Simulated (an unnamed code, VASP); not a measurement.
# ZrO2: VASP beside the unnamed code

One calculation is typed for both programs; each brings its own data sets. How far apart do they land? Of the first pair: The structure shown is the end of the unnamed-code relaxation below.

Calculated with the unnamed code; plane waves, with VASP 6.6.1 beside it; PBEsol.

### Step 1. Set-up

It takes space group Pca2_1 (No. 29, orthorhombic). Conventional cell: a = 5.295 Å, b = 5.080 Å, c = 5.106 Å, α = 90.00°, β = 90.00°, γ = 90.00°. Zr has 7 O at 2.04 to 2.28 Å nearest. Nearest to O lie 3 Zr at 2.04 to 2.17 Å. Nearest to O lie 4 Zr at 2.13 to 2.28 Å. Farther neighbours and most contacts between anions are not listed.

As a file:

```cif
data_structure
_symmetry_space_group_name_H-M 'P 1'
_symmetry_Int_Tables_number 1
_cell_length_a 5.2952
_cell_length_b 5.0801
_cell_length_c 5.1062
_cell_angle_alpha 90.000
_cell_angle_beta 90.000
_cell_angle_gamma 90.000
_cell_volume 137.36
loop_
_atom_site_label
_atom_site_type_symbol
_atom_site_fract_x
_atom_site_fract_y
_atom_site_fract_z
_atom_site_occupancy
Zr1 Zr 0.96909 0.73387 0.75036 1
Zr2 Zr 0.03091 0.26613 0.25036 1
Zr3 Zr 0.46909 0.26613 0.75036 1
Zr4 Zr 0.53091 0.73387 0.25036 1
O5 O 0.63578 0.93439 0.89555 1
O6 O 0.36422 0.06561 0.39555 1
O7 O 0.13578 0.06561 0.89555 1
O8 O 0.86422 0.93439 0.39555 1
O9 O 0.77262 0.46518 0.99809 1
O10 O 0.22738 0.53482 0.49809 1
O11 O 0.27262 0.53482 0.99809 1
O12 O 0.72738 0.46518 0.49809 1
```

### Step 2. The unnamed code: relaxation, PBEsol

The unnamed code runs on its PAW soft_1 files.

This run makes the geometry at which the two programs are then compared.

Input file input.yaml:

```yaml
crystal:
  lattice:
    - [5.2566994647, 0.0, 0.0]
    - [0.0, 5.0502205728, 0.0]
    - [0.0, 0.0, 5.0705104381]
  atoms:
    - { symbol: Zr, position: [0.968723639, 0.7328301509, 0.7526781288] }
    - { symbol: Zr, position: [0.031276361, 0.2671698491, 0.2526781288] }
    - { symbol: Zr, position: [0.468723639, 0.2671698491, 0.7526781288] }
    - { symbol: Zr, position: [0.531276361, 0.7328301509, 0.2526781288] }
    - { symbol: O, position: [0.6328833279, 0.9300573024, 0.8914034686] }
    - { symbol: O, position: [0.3671166721, 0.0699426976, 0.3914034686] }
    - { symbol: O, position: [0.1328833279, 0.0699426976, 0.8914034686] }
    - { symbol: O, position: [0.8671166721, 0.9300573024, 0.3914034686] }
    - { symbol: O, position: [0.7681275347, 0.4618930862, -8.15973e-05] }
    - { symbol: O, position: [0.2318724653, 0.5381069138, 0.4999184027] }
    - { symbol: O, position: [0.2681275347, 0.5381069138, -8.15973e-05] }
    - { symbol: O, position: [0.7318724653, 0.4618930862, 0.4999184027] }
kpoints:
  mp_grid: { grid: [5, 6, 6] }
scf:
  occupations: { method: fermi_dirac, width: 0.02 }
hamiltonian:
  xc: pbesol
  pseudopotentials: { kind: paw, paw: { folder: soft_1 }, xc_functional: pbe }
basis:
  ecutwfc: 600
output:
  forces: true
  stress: true
  write_density: true
  write_potential: true
  elf: true
  volumetric_format: npy
relax:
  f_tol: 0.005
  max_steps: 70
  cell: { stress_tol: 0.02, p_target: -4 }
```

Run with:

```bash
> dft run input.yaml --threads 4 --pin off --max-ram 10240MiB --backend cpu --events-out ev --progress --plain --runs-dir out
```

Numbers of over 12 decimals in the logs are rounded to 6 here.

What it wrote:

```text
Engine: dft, aarch64-unknown-linux-gnu
Pseudopotentials: kind: paw
Pseudopotential: Zr, paw, valence charge 12, recommended cutoff 420 eV (normal), soft_1/Zr.paw
Pseudopotential: O, paw, valence charge 6, recommended cutoff 420 eV (normal), soft_1/O.paw
Functional definition: PBEsol
  exchange = pbesol_x
  correlation = pbesol_c
Crystal: 12 atoms, lattice volume = 134.609 Å³
Basis set: ecut = 600 eV, 4505 PW (Γ), exchange–correlation on 90×90×90 points (8 copies of the dense FFT grid, shifted against one another)
Bands: 60, of which v1, the nominal top of the filled ones, is band 48 counted from 1 (47 counted from 0)
Symmetry: 4 space group operations
Space group: Pca21 (ITA 29), of the structure as read, at distance tolerance 5.1e-5 Å
k-points: 48 of 180 (time reversal used)
Non-local potential: Zr, projectors of the file, l = 0: 3, l = 1: 2, l = 2: 2, l = 3: 1
Non-local potential: O, projectors of the file, l = 0: 2, l = 1: 2, l = 2: 1
PAW form: soft (Blöchl's): semilocal exchange-correlation on the pseudo side does not see the compensation charge
PAW frozen core: Zr, regenerated for the run's functional, and the local potential with it (the file was generated under x = pbe(κ = 0.804, μ = 0.219515), c = pbe(β = 0.066725))
PAW frozen core: O, regenerated for the run's functional, and the local potential with it (the file was generated under x = pbe(κ = 0.804, μ = 0.219515), c = pbe(β = 0.066725))
PAW one-centre angular grid: Zr, 590 points (default); XC on 64 Gauss nodes
PAW one-centre angular grid: O, 110 points (default); XC on 64 Gauss nodes
Initial density: superposition of atomic densities (chi_scale 0.1, normalization cell, long waves kept (reshape's long-wave potential 0.01 eV rms))
Initial wavefunctions: pseudopotential atomic-orbital guess
Functional: x = pbesol(κ = 0.804, μ = 0.123457), c = pbesol(β = 0.046)
SCF iter   1: F=—  HF=-21023.271555 eV  |F-HF|=—  |Δ(HF+E_count)|=         —  Δρ=5.27e-2  dr2=3.10e0  ethr=3.10e-3  ⟨swp⟩=6.1  Hψ=10761  notcnv=0  defer=1
preconditioner: auto → Resta (q_TF=auto, 2.579 Å⁻¹)  ε∞=4.2  [insulator: Δε(μ)=3.780 eV  Ē_g=16.765 eV  σ=0.020 eV  W_gap=1.00  n_scr=32 (ndim 8)  ℏωp=30.0 eV  f_vac=0.000  D(μ)=0.00/eV (n_scr^D=0)  ε∞_Penn≈4.2]
SCF iter   2: F=—  HF=-21023.097847 eV  |F-HF|=—  |Δ(HF+E_count)|=   1.74e-1  Δρ=3.11e-2  dr2=9.65e-1  ethr=3.10e-3  ⟨swp⟩=2.0  Hψ=3624  notcnv=0  defer=264
SCF iter   3: F=—  HF=-21023.083368 eV  |F-HF|=—  |Δ(HF+E_count)|=   1.45e-2  Δρ=1.41e-2  dr2=2.73e-1  ethr=1.01e-3  ⟨swp⟩=2.1  Hψ=4064  notcnv=0  defer=264
SCF iter   4: F=—  HF=-21023.030843 eV  |F-HF|=—  |Δ(HF+E_count)|=   5.25e-2  Δρ=2.93e-3  dr2=9.01e-3  ethr=2.85e-4  ⟨swp⟩=2.0  Hψ=4587  notcnv=0  defer=266
SCF iter   5: F=—  HF=-21023.036233 eV  |F-HF|=—  |Δ(HF+E_count)|=   5.39e-3  Δρ=7.73e-4  dr2=6.46e-4  ethr=9.38e-6  ⟨swp⟩=2.0  Hψ=4190  notcnv=0  defer=266
SCF iter   6: F=—  HF=-21023.036418 eV  |F-HF|=—  |Δ(HF+E_count)|=   1.85e-4  Δρ=6.07e-4  dr2=4.03e-4  ethr=6.73e-7  ⟨swp⟩=2.0  Hψ=4167  notcnv=0  defer=266
SCF iter   7: F=—  HF=-21023.036361 eV  |F-HF|=—  |Δ(HF+E_count)|=   5.66e-5  Δρ=8.44e-5  dr2=8.52e-6  ethr=4.20e-7  ⟨swp⟩=2.0  Hψ=3949  notcnv=0  defer=266
SCF iter   8: F=—  HF=-21023.036261 eV  |F-HF|=—  |Δ(HF+E_count)|=   1.00e-4  Δρ=1.41e-5  dr2=2.42e-7  ethr=8.87e-9  ⟨swp⟩=2.0  Hψ=4269  notcnv=0  defer=266
SCF iter   9: F=-21023.036261 eV  HF=-21023.036261 eV  |F-HF|=1.80e-9  |Δ(HF+E_count)|=   2.74e-7  Δρ=2.52e-6  dr2=8.17e-9  ethr=1.04e-10  ⟨swp⟩=8.1  Hψ=17411  notcnv=0
SCF 1 converged in 9 iterations: F = -21023.036261 eV  dr2 = 8.17e-9
  greatest PAW one-centre occupation: 0.996 electrons in one spin orbital (limit 2), on the Zr atom at site 3 (counted from 0), in its partial waves of l = 0
relax step   1: F+E_penalty+E_count = -21023.03626133 eV  Δ(F+E_penalty+E_count) = +0.000e0 eV  max|allowed force component| = 3.898e-4 eV/Å  Δτ_max = 0.0000 Å  P = -0.001 GPa  Ω = 134.609 Å³  (9 SCF iters, dr2 threshold 1.00e-7 eV, accepted)
[...]
relax step   7: F+E_penalty+E_count = -21023.00095452 eV  Δ(F+E_penalty+E_count) = -3.178e-4 eV  max|allowed force component| = 7.920e-4 eV/Å  Δτ_max = 0.0012 Å  P = -4.000 GPa  Ω = 137.357 Å³  energy of the carried Pulay correction = -2.360e-4 eV  (5 SCF iters, dr2 threshold 2.42e-9 eV, accepted)
[...]
relax step   8: F+E_penalty+E_count = -21023.00119634 eV  Δ(F+E_penalty+E_count) = -2.418e-4 eV  max|allowed force component| = 7.771e-4 eV/Å  Δτ_max = 0.0000 Å  P = -4.000 GPa  Ω = 137.357 Å³  stress off target by 1.18e-3 GPa  SCF on the basis re-selected at this cell (its energy is not comparable with the rows above)  (6 SCF iters)
basis re-selected at this cell: Δ(F+E_penalty+E_count) = -2.418e-4 eV, ΔP = +0.001 GPa vs the last step (what re-selecting the basis moved, of the pressure what is left beyond the Pulay correction that the steps carried, after the strain that the cell walked since its last selection, with what the two solves' SCF thresholds leave and, on support functions, any second-order correction that the steps lacked; it is no m [...]
SCF converged after 6 iterations
Free energy (F): -21023.001196 eV
Harris-Foulkes:  -21023.001196 eV  (|F-HF|=1.09e-11)
Internal energy: -21023.001196 eV  (E = F + TS)
E sigma→0 (E₀):  -21023.001196 eV
Fermi energy:    12.731527 eV
--- Per-component energies (eV) ---
  E_band       = -332.326043
  E_kinetic    = 2612.409462
  E_local      = -4661.834999  (includes V_loc(G=0)·N_el)
  E_nonlocal   = 714.910995
  E_hartree    = 1594.401735
  E_xc         = -1185.992430
  E_vxc        = -1462.879190  (∫ρ·V_xc dr)
  E_paw        = -12891.612204  (= ΣΔE_a)
  E_vpaw       = -723.737361  (= ΣTr[D̂ρ^β])
  E_aug_tail   = 0.001523  (compensation charges beyond the density's cutoff)
  E_ewald      = -7206.230465
  E_core_change = 0.945187  (= ΣΔE_core)
  E_smearing   = -0.000000  (= −TS)
  E_closure    = 0.000000  (closes the sum)
  Σ components = -21023.001196   (vs F -21023.001196, Δ=0.00e0)
--- Forces (eV/Å), atoms counted from 1 ---
  atom   1  Zr     0.00069328     0.00077710    -0.00005474
  atom   2  Zr    -0.00069328    -0.00077710    -0.00005474
  atom   3  Zr     0.00069328    -0.00077710    -0.00005474
  atom   4  Zr    -0.00069328     0.00077710    -0.00005474
  atom   5  O     -0.00025601     0.00044830    -0.00018662
  atom   6  O      0.00025601    -0.00044830    -0.00018662
  atom   7  O     -0.00025601    -0.00044830    -0.00018662
  atom   8  O      0.00025601     0.00044830    -0.00018662
  atom   9  O     -0.00025563    -0.00021612     0.00024151
  atom  10  O      0.00025563     0.00021612     0.00024151
  atom  11  O     -0.00025563     0.00021612     0.00024151
  atom  12  O      0.00025563    -0.00021612     0.00024151
  max |Σ_I F_I| component: 5.87e-7 eV/Å
--- Stress (GPa, compression-positive) ---
       -3.999150       0.000000       0.000000
        0.000000      -4.000917       0.000000
        0.000000       0.000000      -3.998817
  P = ⅓ Tr σ = -3.9996 GPa (-39.996 kbar)
--- Band table (eV; the first three rows and the last of 48) ---
  k-point 0: bands = [... 44 lower, 10.0468, 10.5697, 10.7151, 10.8314, 15.1707, 15.1864, 15.4328, 15.6913, ... 8 higher]
  k-point 1: bands = [... 44 lower, 9.9417, 10.5250, 10.6743, 10.7629, 15.0063, 15.1883, 15.4162, 15.6304, ... 8 higher]
  k-point 2: bands = [... 44 lower, 10.2500, 10.5088, 10.5978, 10.6411, 14.7985, 15.1041, 15.2322, 15.4791, ... 8 higher]
  k-point 47: bands = [... 44 lower, 9.9499, 9.9499, 10.1076, 10.1076, 14.7748, 14.7748, 14.9285, 14.9285, ... 8 higher]
--- Relaxed structure (7 steps of the walk, 7 accepted, 1 SCFs on fresh bases) ---
  F+E_penalty+E_count = -21023.00119634 eV   max|allowed force component| = 7.771e-4 eV/Å   (the final SCF, on the basis selected at the relaxed cell)
  cell:  # Å, volume = 137.3570 Å³
    - [5.295227, 0.0, 0.0]
    - [0.0, 5.080063, 0.0]
    - [0.0, 0.0, 5.106193]
  atoms:
    - { symbol: Zr, position: [0.969085, 0.733866, 0.750358] }
    - { symbol: Zr, position: [0.030915, 0.266134, 0.250358] }
    - { symbol: Zr, position: [0.469085, 0.266134, 0.750358] }
    - { symbol: Zr, position: [0.530915, 0.733866, 0.250358] }
    - { symbol: O, position: [0.635785, 0.934390, 0.895547] }
    - { symbol: O, position: [0.364215, 0.065610, 0.395547] }
    - { symbol: O, position: [0.135785, 0.065610, 0.895547] }
    - { symbol: O, position: [0.864215, 0.934390, 0.395547] }
    - { symbol: O, position: [0.772621, 0.465177, -0.00190527] }
    - { symbol: O, position: [0.227379, 0.534823, 0.498095] }
    - { symbol: O, position: [0.272621, 0.534823, -0.00190527] }
    - { symbol: O, position: [0.727379, 0.465177, 0.498095] }
```

Together with a second run for the bands (not shown), it took 2.4 min on 4 threads of Arm Neoverse V2, shared host.

The column dr2 measures how far the density is from self-consistency, as an energy; F and HF (Harris–Foulkes) agree once it is small.

(Continued in part 2 of 3.)

[Lines on the potential files, build, host, timing and source positions are cut from VASP's logs without a mark.]

[Logs are printed without paths, hosts, clocks, repeated set-up lines and the standing remarks that a program may print on its own settings, such as how far it seeks lower states.]

[Hosts, paths, dates, database ids (printed as entryN), source tags and the programs' standing remarks are cut or masked in the printed files.]

[VASP runs that did not converge can be left out without a line of their own.]
